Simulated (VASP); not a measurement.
# Mg in VASP: electric field gradients with PBEsol

Aim: the electric field gradients of Mg with PBEsol.

Everything below comes from runs of VASP 6.6.1. Logs are shortened: lines on timing, memory, paths and dates and some standing lists are left out, and cuts for length are marked.

**1. The cell of the first run**

The cell holds a slab with vacuum, 12 atoms: a = 3.209 Å, b = 5.210 Å, c = 30.823 Å, α = 90.00°, β = 90.00°, γ = 90.00°.

**2. Electric field gradients, PBEsol**

The input, INCAR:

```
SYSTEM = Mg
ALGO = Normal
EDIFF = 1E-8
ENCUT = 520
GGA = PS
ISIF = 2
ISMEAR = -1
LASPH = .TRUE.
LCHARG = .FALSE.
LEFG = .TRUE.
LREAL = .FALSE.
LWAVE = .FALSE.
NBANDS = 24
NELM = 100
PREC = Accurate
SIGMA = 0.05
```

The input, KPOINTS:

```
k-points
0
G
  12 8 1
  0 0 0
```

The input, POSCAR:

```
Mg
1.0
    3.2093000000      0.0000000000      0.0000000000
    0.0000000000      5.2103000000      0.0000000000
    0.0000000000      0.0000000000     30.8231217514
Mg
12
Direct
    0.0000000000      0.2500000000      0.7355916447
    0.5000000000      0.7500000000      0.7122648145
    0.5000000000      0.2500000000      0.6483598302
    0.0000000000      0.7500000000      0.6212022991
    0.0000000000      0.2500000000      0.5601136460
    0.5000000000      0.7500000000      0.5300568230
    0.5000000000      0.2500000000      0.4699431770
    0.0000000000      0.7500000000      0.4398863540
    0.0000000000      0.2500000000      0.3787977009
    0.5000000000      0.7500000000      0.3516401698
    0.5000000000      0.2500000000      0.2877351855
    0.0000000000      0.7500000000      0.2644083553
```

Potentials or basis: VASP PAW PBE potentials, release 64 (Mg).

Launch:

```console
$ cat potpaw_PBE.64/Mg/POTCAR > POTCAR
$ mpirun -np 1 vasp_std > vasp.out
```

OUTCAR:

```text
SYSTEM = Mg
   EDIFF = 1E-8
   ENCUT = 520
   GGA = PS
   ISIF = 2
   ISMEAR = -1
   LASPH = .TRUE.
   LREAL = .FALSE.
   NELM = 100
   PREC = Accurate

 ion  position               nearest neighbor table
   1  0.000  0.250  0.736-   3 3.13   3 3.13   2 3.14   2 3.14   2 3.14   2 3.14
   2  0.500  0.750  0.712-   1 3.14   1 3.14   1 3.14   1 3.14   4 3.23   4 3.23   3 3.27   3 3.27

   3  0.500  0.250  0.648-   1 3.13   1 3.13   5 3.16   5 3.16   4 3.17   4 3.17   4 3.17   4 3.17
                             2 3.27   2 3.27
   4  0.000  0.750  0.621-   3 3.17   3 3.17   3 3.17   3 3.17   5 3.21   5 3.21   2 3.23   2 3.23
                             6 3.24   6 3.24
   5  0.000  0.250  0.560-   3 3.16   3 3.16   6 3.20   6 3.20   6 3.20   6 3.20   7 3.21   7 3.21
                             4 3.21   4 3.21
   6  0.500  0.750  0.530-   5 3.20   5 3.20   5 3.20   5 3.20   7 3.20   7 3.20   8 3.21   8 3.21
                             4 3.24   4 3.24
   7  0.500  0.250  0.470-   8 3.20   8 3.20   8 3.20   8 3.20   6 3.20   6 3.20   5 3.21   5 3.21
                             9 3.24   9 3.24
   8  0.000  0.750  0.440-  10 3.16  10 3.16   7 3.20   7 3.20   7 3.20   7 3.20   6 3.21   6 3.21
                             9 3.21   9 3.21
   9  0.000  0.250  0.379-  10 3.17  10 3.17  10 3.17  10 3.17   8 3.21   8 3.21  11 3.23  11 3.23
                             7 3.24   7 3.24
  10  0.500  0.750  0.352-  12 3.13  12 3.13   8 3.16   8 3.16   9 3.17   9 3.17   9 3.17   9 3.17
                            11 3.27  11 3.27
  11  0.500  0.250  0.288-  12 3.14  12 3.14  12 3.14  12 3.14   9 3.23   9 3.23  10 3.27  10 3.27

  12  0.000  0.750  0.264-  10 3.13  10 3.13  11 3.14  11 3.14  11 3.14  11 3.14

  LATTYP: Found a simple orthorhombic cell.
 ALAT       =     3.2093000000
 B/A-ratio  =     1.6235004518
 C/A-ratio  =     9.6043130126

  Lattice vectors:

 A1 = (   3.2093000000,   0.0000000000,   0.0000000000)
 A2 = (   0.0000000000,   5.2103000000,   0.0000000000)
 A3 = (   0.0000000000,   0.0000000000,  30.8231217514)

Analysis of symmetry for initial positions (statically):
=====================================================================
 Subroutine PRICEL returns:
 Original cell was already a primitive cell.

 Routine SETGRP: Setting up the symmetry group for a
 simple orthorhombic supercell.

 Subroutine GETGRP returns: Found  8 space group operations
 (whereof  4 operations were pure point group operations)
 out of a pool of  8 trial point group operations.

The static configuration has the point symmetry C_2h.
 The point group associated with its full space group is D_2h.

Analysis of symmetry for dynamics (positions and initial velocities):
=====================================================================
 Subroutine PRICEL returns:
 Original cell was already a primitive cell.

 Routine SETGRP: Setting up the symmetry group for a
 simple orthorhombic supercell.

 Subroutine GETGRP returns: Found  8 space group operations
 (whereof  4 operations were pure point group operations)
 out of a pool of  8 trial point group operations.

The dynamic configuration has the point symmetry C_2h.
 The point group associated with its full space group is D_2h.

 Subroutine INISYM returns: Found  8 space group operations
 (whereof  4 operations are pure point group operations),
 and found     1 'primitive' translations

----------------------------------------------------------------------------------------

                                     Primitive cell

  volume of cell :     515.4062

  direct lattice vectors                    reciprocal lattice vectors
     3.209300000  0.000000000  0.000000000     0.311594429  0.000000000  0.000000000
     0.000000000  5.210300000  0.000000000     0.000000000  0.191927528  0.000000000
     0.000000000  0.000000000 30.823121751     0.000000000  0.000000000  0.032443177

  length of vectors
     3.209300000  5.210300000 30.823121751     0.311594429  0.191927528  0.032443177

  position of ions in fractional coordinates (direct lattice)
     0.000000000  0.250000000  0.735591645
     0.500000000  0.750000000  0.712264815
[... 125 lines left out ...]
   IVDW    =     0    specifies the selected vdW correction
   LEPSILON=     F    determine dielectric tensor
   LRPA    =     F    only Hartree local field effects (RPA)
 non-spin polarized calculation
  energy-cutoff  :      520.00
  volume of cell :      515.41
 maximum number of plane-waves:     13944
 NGX is ok and might be reduce to    24
   NGX = 11   NGY = 19   NGZ =115

 number of electron      24.0000000 magnetization

 Free energy of the ion-electron system (eV)
  ---------------------------------------------------
  ext. energy  EPLUGINS =         0.00000000
  ---------------------------------------------------
  free energy    TOTEN  =       -19.19550286 eV

  energy without entropy =      -19.14038898  energy(sigma->0) =      -19.16794592

 E-fermi :  -0.2686     XC(G=0):  -5.1378

 val. band max:       -0.2740268244   @ k =   0.0000   0.0000   0.0000
 cond. band min:      -0.2647099873   @ k =   0.5000   0.3750   0.0000
 fundamental gap:      0.0093168371
 Fermi energy:        -0.2686048517

 k-point     1 :       0.0000    0.0000    0.0000
  band No.  band energies     occupation
      1      -7.0253      2.00000
      2      -6.7006      2.00000
      3      -6.1207      2.00000
      4      -5.3296      2.00000
      5      -4.3403      2.00000
      6      -3.1417      2.00000
[... 637 lines left out ...]
     23       3.9162      0.00000
     24       4.0318      0.00000

 [... further k-points ...]

------------------------ aborting loop because EDIFF is reached ----------------------------------------

  FORCE on cell =-STRESS in cart. coord.  units (eV):
  Direction    XX          YY          ZZ          XY          YZ          ZX
  --------------------------------------------------------------------------------------
  -------------------------------------------------------------------------------------
  Total       -1.9796614     -3.5742511     -1.2231338      0.0000000      0.0000000      0.0000000
  in kB       -6.1539197    -11.1108164     -3.8021995      0.0000000      0.0000000      0.0000000
  external PRESSURE =      -7.0223119 kB  Pullay stress =       0.0000000 kB

 VOLUME and BASIS-vectors are now :
 -----------------------------------------------------------------------------
  energy-cutoff  :      520.00
  volume of cell :      515.41
      direct lattice vectors                 reciprocal lattice vectors
     3.209300000  0.000000000  0.000000000     0.311594429  0.000000000  0.000000000
     0.000000000  5.210300000  0.000000000     0.000000000  0.191927528  0.000000000
     0.000000000  0.000000000 30.823121751     0.000000000  0.000000000  0.032443177

 POSITION                                       TOTAL-FORCE (eV/Angst)
 -----------------------------------------------------------------------------------
      0.00000      1.30258     22.67323         0.000000     -0.000000     -0.021568
      1.60465      3.90773     21.95423         0.000000     -0.000000     -0.024667
      1.60465      1.30258     19.98447         0.000000      0.000000     -0.035724
      0.00000      3.90773     19.14739         0.000000     -0.000000     -0.005689
      0.00000      1.30258     17.26445        -0.000000     -0.000000     -0.082417
      1.60465      3.90773     16.33801         0.000000     -0.000000      0.052014
      1.60465      1.30258     14.48512         0.000000     -0.000000     -0.052014
      0.00000      3.90773     13.55867         0.000000      0.000000      0.082417
      0.00000      1.30258     11.67573         0.000000     -0.000000      0.005689
      1.60465      3.90773     10.83865         0.000000     -0.000000      0.035724
      1.60465      1.30258      8.86890         0.000000     -0.000000      0.024667
      0.00000      3.90773      8.14989         0.000000     -0.000000      0.021568
 -----------------------------------------------------------------------------------
    total drift:                                0.000000     -0.000000      0.000000

  FREE ENERGIE OF THE ION-ELECTRON SYSTEM (eV)
  ---------------------------------------------------
  free  energy   TOTEN  =       -19.1955028584 eV

  energy  without entropy=      -19.1403889829  energy(sigma->0) =      -19.16794592

 Electric field gradients (V/A^2)
---------------------------------------------------------------------
 ion       V_xx      V_yy      V_zz      V_xy      V_xz      V_yz
---------------------------------------------------------------------
   1     -10.523    -4.619    15.143     0.000    -0.000    -0.000
   2      -3.699    -3.345     7.044     0.000    -0.000    -0.000
   3      -3.756     1.376     2.379    -0.000     0.000     0.000
   4      -2.525     1.417     1.108    -0.000    -0.000     0.000
   5      -1.382     1.480    -0.098    -0.000    -0.000     0.000
   6      -1.306     0.828     0.477    -0.000    -0.000     0.000
   7      -1.306     0.828     0.477     0.000     0.000     0.000
   8      -1.382     1.480    -0.098    -0.000     0.000     0.000
   9      -2.525     1.417     1.108    -0.000    -0.000     0.000
  10      -3.756     1.376     2.379     0.000     0.000     0.000
  11      -3.699    -3.345     7.044    -0.000    -0.000     0.000
  12     -10.523    -4.619    15.143     0.000    -0.000    -0.000
---------------------------------------------------------------------

 Electric field gradients after diagonalization (V/A^2)
 (convention: |V_zz| > |V_xx| > |V_yy|)
----------------------------------------------------------------------
 ion       V_xx      V_yy      V_zz     asymmetry (V_yy - V_xx)/ V_zz
----------------------------------------------------------------------
   1     -10.523    -4.619    15.143       0.390
   2      -3.699    -3.345     7.044       0.050
   3       2.379     1.376    -3.756       0.267
   4       1.417     1.108    -2.525       0.123
   5      -1.382    -0.098     1.480       0.868
   6       0.828     0.477    -1.306       0.269
   7       0.828     0.477    -1.306       0.269
   8      -1.382    -0.098     1.480       0.868
   9       1.417     1.108    -2.525       0.123
  10       2.379     1.376    -3.756       0.267
  11      -3.699    -3.345     7.044       0.050
  12     -10.523    -4.619    15.143       0.390
----------------------------------------------------------------------

           NMR quadrupolar parameters

 Cq : quadrupolar parameter    Cq=e*Q*V_zz/h
 eta: asymmetry parameters     (V_yy - V_xx)/ V_zz
 Q  : nuclear electric quadrupole moment in mb (millibarn)
----------------------------------------------------------------------
 ion       Cq(MHz)       eta       Q (mb)
----------------------------------------------------------------------
   1       0.037       0.390       1.000
   2       0.017       0.050       1.000
   3      -0.009       0.267       1.000
   4      -0.006       0.123       1.000
   5       0.004       0.868       1.000
   6      -0.003       0.269       1.000
   7      -0.003       0.269       1.000
   8       0.004       0.868       1.000
   9      -0.006       0.123       1.000
  10      -0.009       0.267       1.000
  11       0.017       0.050       1.000
  12       0.037       0.390       1.000
----------------------------------------------------------------------
```

Wall time 12 min (1 thread of Intel Xeon Platinum 8259CL at 2.50GHz (Skylake/Cascade Lake), shared host); peak memory 0.67 GiB.

What came out:

| Quantity | Value |
| --- | --- |
| Free energy | -19.1955 eV |
| Largest force | 0.082 eV/Å |
| Band gap on the k mesh | zero (bands 12 and 13 overlap by 1.54 eV) |
| Largest electric field gradient by atom | Mg +15.1, +7.0, -3.8, -2.5, +1.5, -1.3 (each value once) V/Å² |

Forces in eV/Å, atoms in the order of the input:
```
Mg   0.000  0.000 -0.022
Mg   0.000  0.000 -0.025
Mg   0.000  0.000 -0.036
Mg   0.000  0.000 -0.006
Mg   0.000  0.000 -0.082
Mg   0.000  0.000  0.052
Mg   0.000  0.000 -0.052
Mg   0.000  0.000  0.082
Mg   0.000  0.000  0.006
Mg   0.000  0.000  0.036
Mg   0.000  0.000  0.025
Mg   0.000  0.000  0.022
```

Electric field gradients, principal values (V/Å²):
```
 atom   least   middle  greatest (by size)
 1 Mg  -4.619  -10.523              15.143
 2 Mg  -3.345   -3.699               7.044
 3 Mg   1.376    2.379              -3.756
 4 Mg   1.108    1.417              -2.525
 5 Mg  -0.098   -1.382               1.480
 6 Mg   0.477    0.828              -1.306
 7 Mg   0.477    0.828              -1.306
 8 Mg  -0.098   -1.382               1.480
 9 Mg   1.108    1.417              -2.525
10 Mg   1.376    2.379              -3.756
11 Mg  -3.345   -3.699               7.044
12 Mg  -4.619  -10.523              15.143
```

Caveat: there is no dipole correction, which matters where the two faces differ; without QUAD_EFG the Cq values of the log hold for a quadrupole moment of 1 mb, not for the nuclei; the PAW data sets were made with another functional, which shifts forces and pressure a little.
